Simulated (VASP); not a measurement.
# SrNbO3 (P4/mmm) in VASP: single point with PBEsol

Aim: the single point of SrNbO3 with PBEsol.

All numbers are computed with VASP 6.6.1; they aren't measurements. Logs are shortened: lines on timing, memory, paths and dates and some standing lists are left out, and cuts for length are marked.

## Step 1: The cell of the first run

It takes space group P4/mmm (No. 123, tetragonal). Conventional cell: a = 4.008 Å, b = 4.008 Å, c = 4.070 Å, α = 90.00°, β = 90.00°, γ = 90.00°. Sr (site symmetry 4/mmm) has 12 O at 2.83 to 2.86 Å and 8 Nb at 3.49 Å within 3.7 Å. Within 2.7 Å of Nb (site symmetry 4/mmm) lie 6 O at 2.00 to 2.03 Å. Within 2.7 Å of O (site symmetry mmm) lie 2 Nb at 2.00 Å. O (site symmetry 4/mmm) has 2 Nb at 2.03 Å within 2.7 Å.

## Step 2: Single point, PBEsol

Contents of INCAR:

```
SYSTEM = SrNbO3
ALGO = Normal
EDIFF = 1E-6
ENCUT = 600
GGA = PS
GGA_COMPAT = .FALSE.
ISIF = 2
ISMEAR = 1
LASPH = .TRUE.
LCHARG = .FALSE.
LREAL = .FALSE.
LWAVE = .FALSE.
NBANDS = 28
NELM = 120
PREC = Accurate
SIGMA = 0.02
```

Contents of KPOINTS:

```
k-points
0
G
  7 7 7
  0 0 0
```

Contents of POSCAR:

```
SrNbO3
1.0
    4.0084704617      0.0000000000      0.0000000000
    0.0000000000      4.0084704617      0.0000000000
    0.0000000000      0.0000000000      4.0696897600
Sr Nb O
1 1 3
Direct
    0.5000000000      0.5000000000      0.5000000000
    0.0000000000      0.0000000000      0.0000000000
    0.0000000000      0.5000000000      0.0000000000
    0.0000000000      0.0000000000      0.5000000000
    0.5000000000      0.0000000000      0.0000000000
```

Potentials or basis: VASP PAW PBE potentials, release 64 (Sr_sv, Nb_sv, O).

Command:

```bash
$ cat potpaw_PBE.64/Sr_sv/POTCAR potpaw_PBE.64/Nb_sv/POTCAR potpaw_PBE.64/O/POTCAR > POTCAR
$ mpirun -np 1 vasp_std > vasp.out
```

OUTCAR:

```text
SYSTEM = SrNbO3
   EDIFF = 1E-6
   ENCUT = 600
   GGA = PS
   ISIF = 2
   ISMEAR = 1
   LASPH = .TRUE.
   LREAL = .FALSE.
   NELM = 120
   PREC = Accurate

 ion  position               nearest neighbor table
   1  0.500  0.500  0.500-   4 2.83   4 2.83   4 2.83   4 2.83   5 2.86   3 2.86   5 2.86   5 2.86
                             3 2.86   5 2.86   3 2.86   3 2.86   2 3.49   2 3.49   2 3.49   2 3.49
   2  0.000  0.000  0.000-   3 2.00   5 2.00   3 2.00   5 2.00   4 2.03   4 2.03   1 3.49   1 3.49
                             1 3.49   1 3.49   1 3.49   1 3.49   1 3.49   1 3.49
   3  0.000  0.500  0.000-   2 2.00   2 2.00   1 2.86   1 2.86   1 2.86   1 2.86
   4  0.000  0.000  0.500-   2 2.03   2 2.03   1 2.83   1 2.83   1 2.83   1 2.83
   5  0.500  0.000  0.000-   2 2.00   2 2.00   1 2.86   1 2.86   1 2.86   1 2.86

  LATTYP: Found a simple tetragonal cell.
 ALAT       =     4.0084704617
 C/A-ratio  =     1.0152724833

  Lattice vectors:

 A1 = (   4.0084704617,   0.0000000000,   0.0000000000)
 A2 = (   0.0000000000,   4.0084704617,   0.0000000000)
 A3 = (   0.0000000000,   0.0000000000,   4.0696897600)

Analysis of symmetry for initial positions (statically):
=====================================================================
 Subroutine PRICEL returns:
 Original cell was already a primitive cell.

 Routine SETGRP: Setting up the symmetry group for a
 simple tetragonal supercell.

 Subroutine GETGRP returns: Found 16 space group operations
 (whereof 16 operations were pure point group operations)
 out of a pool of 16 trial point group operations.

The static configuration has the point symmetry D_4h.

Analysis of symmetry for dynamics (positions and initial velocities):
=====================================================================
 Subroutine PRICEL returns:
 Original cell was already a primitive cell.

 Routine SETGRP: Setting up the symmetry group for a
 simple tetragonal supercell.

 Subroutine GETGRP returns: Found 16 space group operations
 (whereof 16 operations were pure point group operations)
 out of a pool of 16 trial point group operations.

The dynamic configuration has the point symmetry D_4h.

 Subroutine INISYM returns: Found 16 space group operations
 (whereof 16 operations are pure point group operations),
 and found     1 'primitive' translations

----------------------------------------------------------------------------------------

                                     Primitive cell

  volume of cell :      65.3911

  direct lattice vectors                    reciprocal lattice vectors
     4.008470462  0.000000000  0.000000000     0.249471715  0.000000000  0.000000000
     0.000000000  4.008470462  0.000000000     0.000000000  0.249471715  0.000000000
     0.000000000  0.000000000  4.069689760     0.000000000  0.000000000  0.245718976

  length of vectors
     4.008470462  4.008470462  4.069689760     0.249471715  0.249471715  0.245718976

  position of ions in fractional coordinates (direct lattice)
     0.500000000  0.500000000  0.500000000
     0.000000000  0.000000000  0.000000000
     0.000000000  0.500000000  0.000000000
     0.000000000  0.000000000  0.500000000
     0.500000000  0.000000000  0.000000000

  ion indices of the primitive-cell ions
   primitive index   ion index
                 1           1
                 2           2
                 3           3
                 4           4
                 5           5

----------------------------------------------------------------------------------------

 KPOINTS: k-points

Automatic generation of k-mesh.
 Grid dimensions read from file:
 generate k-points for:    7    7    7

 Generating k-lattice:

  Cartesian coordinates                     Fractional coordinates (reciprocal lattice)
     0.035638816  0.000000000  0.000000000     0.142857143  0.000000000  0.000000000
     0.000000000  0.035638816  0.000000000     0.000000000  0.142857143  0.000000000
     0.000000000  0.000000000  0.035102711     0.000000000  0.000000000  0.142857143

  Length of vectors
     0.035638816  0.035638816  0.035102711

  Shift w.r.t. Gamma in fractional coordinates (k-lattice)
     0.000000000  0.000000000  0.000000000

 Subroutine IBZKPT returns following result:
 ===========================================

 Found     40 irreducible k-points:

 Following reciprocal coordinates:
            Coordinates               Weight
  0.000000  0.000000  0.000000      1.000000
  0.142857  0.000000  0.000000      4.000000
  0.285714  0.000000  0.000000      4.000000
  0.428571  0.000000  0.000000      4.000000
  0.142857  0.142857  0.000000      4.000000
  0.285714  0.142857  0.000000      8.000000
[... 16 lines left out ...]
  0.285714  0.000000  0.285714      8.000000
  0.428571  0.000000  0.285714      8.000000
 [... further k-points ...]
   k-points           NKPTS =     40   k-points in BZ     NKDIM =     40   number of bands    NBANDS=     28
   number of dos      NEDOS =    301   number of ions     NIONS =      5
   total plane-waves  NPLWV =  36864
   dimension x,y,z NGX =    32 NGY =   32 NGZ =   36
   dimension x,y,z NGXF=    64 NGYF=   64 NGZF=   72
   ions per type =               1   1   3
   NGX,Y,Z   is equivalent  to a cutoff of  13.27, 13.27, 14.71 a.u.
   NGXF,Y,Z  is equivalent  to a cutoff of  26.54, 26.54, 29.41 a.u.
 SYSTEM =  SrNbO3
   PREC   = accura    normal or accurate (medium, high low for compatibility)
   ISTART =      0    job   : 0-new  1-cont  2-samecut
   ICHARG =      2    charge: 1-file 2-atom 10-const
   ISPIN  =      1    spin polarized calculation?
   LNONCOLLINEAR =      F non collinear calculations
   LSORBIT =      F    spin-orbit coupling
   LASPH  =      T    aspherical Exc in radial PAW
   ENCUT  =  600.0 eV  44.10 Ry    6.64 a.u.   8.01  8.01  8.13*2*pi/ulx,y,z
   NELM   =    120;   NELMIN=  2; NELMDL= -5     # of ELM steps
   EDIFF  = 0.1E-05   stopping-criterion for ELM
   LREAL  =      F    real-space projection
   EDIFFG = 0.1E-04   stopping-criterion for IOM
   NSW    =      0    number of steps for IOM
   IBRION =     -1    ionic relax: 0-MD 1-quasi-New 2-CG
   NFREE  =      0    steps in history (QN), initial steepest desc. (CG)
   ISIF   =      2    stress and relaxation
   ISYM   =      2    0-nonsym 1-usesym 2-fastsym
   POTIM  = 0.5000    time-step for ionic-motion
   TEBEG  =    0.0;   TEEND  =   0.0 temperature during run
   PSTRESS=    0.0 pullay stress
   NELECT =      41.0000    total number of electrons
   NUPDOWN=      -1.0000    fix difference up-down
   EMIN   =  10.00;   EMAX   =-10.00  energy-range for DOS
   EFERMI =   0.00;   METHOD = LEGACY
   ISMEAR =     1;   SIGMA  =   0.02  broadening in eV -4-tet -1-fermi 0-gaus
   EFERMI_NEDOS =   21; number of points for ismear=-14 and -15
   IALGO  =     38    algorithm
   IMIX   =      4    mixing-type and parameters
     AMIX     =   0.40;   BMIX     =  1.00
     AMIX_MAG =   1.60;   BMIX_MAG =  1.00
  volume/ion in A,a.u.               =      13.08        88.26
  Fermi-wavevector in a.u.,A,eV,Ry     =   1.401188  2.647862 26.712715  1.963329
  Thomas-Fermi vector in A             =   2.524075
   LORBIT       =      0    0 simple, 1 ext, 2 COOP (PROOUT), +10 PAW based schemes
   GGA     = PS    functional components
   LHFCALC =     F    Hartree Fock is set to
   AEXX    =    0.0000 exact exchange contribution
   IVDW    =     0    specifies the selected vdW correction
   LEPSILON=     F    determine dielectric tensor
   LRPA    =     F    only Hartree local field effects (RPA)
 non-spin polarized calculation
 Methfessel and Paxton  Order N= 1 SIGMA  =   0.02
  energy-cutoff  :      600.00
  volume of cell :       65.39
 maximum number of plane-waves:      2218
   NGX = 17   NGY = 17   NGZ = 17

 number of electron      40.9999999 magnetization

 Free energy of the ion-electron system (eV)
  ---------------------------------------------------
  ext. energy  EPLUGINS =         0.00000000
  ---------------------------------------------------
  free energy    TOTEN  =       -43.10172074 eV

  energy without entropy =      -43.10148634  energy(sigma->0) =      -43.10164260

 E-fermi :   7.5871     XC(G=0): -11.3490

 val. band max:        7.5324400207   @ k =   0.1429   0.1429   0.2857
 cond. band min:       7.5892079419   @ k =   0.4286   0.1429   0.1429
 fundamental gap:      0.0567679212
 Fermi energy:         7.5870818910

 k-point     1 :       0.0000    0.0000    0.0000
  band No.  band energies     occupation
      1     -48.8854      2.00000
      2     -28.6866      2.00000
      3     -25.1277      2.00000
      4     -25.1277      2.00000
      5     -25.0918      2.00000
      6     -12.8741      2.00000
[... 20 lines left out ...]
     27      10.5984      0.00000
     28      10.7939      0.00000

 k-point     2 :       0.1429    0.0000    0.0000
  band No.  band energies     occupation
      1     -48.8848      2.00000
      2     -28.6844      2.00000
      3     -25.1598      2.00000
      4     -25.1266      2.00000
      5     -25.0906      2.00000
      6     -12.8704      2.00000
[... 20 lines left out ...]
     27      10.6490      0.00000
     28      11.5125      0.00000

 k-point     3 :       0.2857    0.0000    0.0000
  band No.  band energies     occupation
      1     -48.8837      2.00000
      2     -28.6796      2.00000
      3     -25.2303      2.00000
      4     -25.1240      2.00000
      5     -25.0880      2.00000
      6     -12.9783      2.00000
[... 20 lines left out ...]
     27      10.9298      0.00000
     28      12.0608      0.00000

 k-point     4 :       0.4286    0.0000    0.0000
  band No.  band energies     occupation
      1     -48.8827      2.00000
      2     -28.6757      2.00000
      3     -25.2854      2.00000
      4     -25.1219      2.00000
      5     -25.0858      2.00000
      6     -13.0897      2.00000
[... 20 lines left out ...]
     27      11.7584      0.00000
     28      12.1800      0.00000

 k-point     5 :       0.1429    0.1429    0.0000
  band No.  band energies     occupation
      1     -48.8843      2.00000
      2     -28.6821      2.00000
      3     -25.1599      2.00000
      4     -25.1579      2.00000
      5     -25.0894      2.00000
      6     -12.8203      2.00000
[... 20 lines left out ...]
     27      11.0215      0.00000
     28      11.9378      0.00000

 k-point     6 :       0.2857    0.1429    0.0000
  band No.  band energies     occupation
      1     -48.8831      2.00000
      2     -28.6767      2.00000
      3     -25.2300      2.00000
      4     -25.1569      2.00000
      5     -25.0868      2.00000
      6     -12.8662      2.00000
[... 463 lines left out ...]
      5     -25.1246      2.00000
      6     -13.0262      2.00000
[... 20 lines left out ...]
     27      10.9212      0.00000
     28      12.1024      0.00000

 k-point    22 :       0.1429    0.0000    0.2857
  band No.  band energies     occupation
      1     -48.8835      2.00000
      2     -28.6781      2.00000
      3     -25.1765      2.00000
      4     -25.1575      2.00000
      5     -25.1235      2.00000
      6     -12.9276      2.00000
[... 20 lines left out ...]
     27      11.3911      0.00000
     28      12.2568      0.00000

 k-point    23 :       0.2857    0.0000    0.2857
  band No.  band energies     occupation
      1     -48.8823      2.00000
      2     -28.6717      2.00000
      3     -25.2302      2.00000
      4     -25.1758      2.00000
      5     -25.1210      2.00000
      6     -12.7915      2.00000
[... 20 lines left out ...]
     27      11.9665      0.00000
     28      12.4811      0.00000

 k-point    24 :       0.4286    0.0000    0.2857
  band No.  band energies     occupation
      1     -48.8814      2.00000
      2     -28.6665      2.00000
      3     -25.2869      2.00000
      4     -25.1754      2.00000
      5     -25.1190      2.00000
      6     -12.7593      2.00000
[... 20 lines left out ...]
     27      12.2272      0.00000
     28      12.5957      0.00000

 [... further k-points ...]

------------------------ aborting loop because EDIFF is reached ----------------------------------------

  FORCE on cell =-STRESS in cart. coord.  units (eV):
  Direction    XX          YY          ZZ          XY          YZ          ZX
  --------------------------------------------------------------------------------------
  -------------------------------------------------------------------------------------
  Total       -0.0933837     -0.0933837     -1.8659076      0.0000000     -0.0000000      0.0000000
  in kB       -2.2880369     -2.2880369    -45.7174531      0.0000000     -0.0000000      0.0000000
  external PRESSURE =     -16.7645089 kB  Pullay stress =       0.0000000 kB

 VOLUME and BASIS-vectors are now :
 -----------------------------------------------------------------------------
  energy-cutoff  :      600.00
  volume of cell :       65.39
      direct lattice vectors                 reciprocal lattice vectors
     4.008470462  0.000000000  0.000000000     0.249471715  0.000000000  0.000000000
     0.000000000  4.008470462  0.000000000     0.000000000  0.249471715  0.000000000
     0.000000000  0.000000000  4.069689760     0.000000000  0.000000000  0.245718976

 POSITION                                       TOTAL-FORCE (eV/Angst)
 -----------------------------------------------------------------------------------
      2.00424      2.00424      2.03484         0.000000      0.000000      0.000000
      0.00000      0.00000      0.00000         0.000000      0.000000      0.000000
      0.00000      2.00424      0.00000         0.000000      0.000000      0.000000
      0.00000      0.00000      2.03484         0.000000      0.000000      0.000000
      2.00424      0.00000      0.00000         0.000000      0.000000      0.000000
 -----------------------------------------------------------------------------------
    total drift:                                0.000000      0.000000     -0.000000

  FREE ENERGIE OF THE ION-ELECTRON SYSTEM (eV)
  ---------------------------------------------------
  free  energy   TOTEN  =       -43.1017207391 eV

  energy  without entropy=      -43.1014863353  energy(sigma->0) =      -43.10164260
```

Wall time 2.1 min (1 thread of Intel Xeon (Emerald Rapids), shared host); peak memory 0.24 GiB.

Results:

```yaml
Free_energy: -43.1017 eV
Pressure: -1.7 GPa
Band_gap_on_the_k_mesh: zero (an odd number of electrons rules out a gap without spin polarisation)
```

Levels at points of the mesh, in eV from the Fermi level:
```tsv
k point	band 16	band 17	band 18	band 19	band 20	band 21	band 22	band 23	band 24	band 25
(0.00, 0.00, 0.00)	-4.61	-4.61	-3.95	-3.93	-3.93	-1.16	-1.16	-1.12	1.68	1.70
```

Caveat: the PAW data sets were made with another functional, which shifts forces and pressure a little; an odd number of electrons without spin polarisation forces a metal; a magnetic or distorted state may lie lower.

The gap in the log of VASP goes by the Fermi energy; the results here count the filled bands.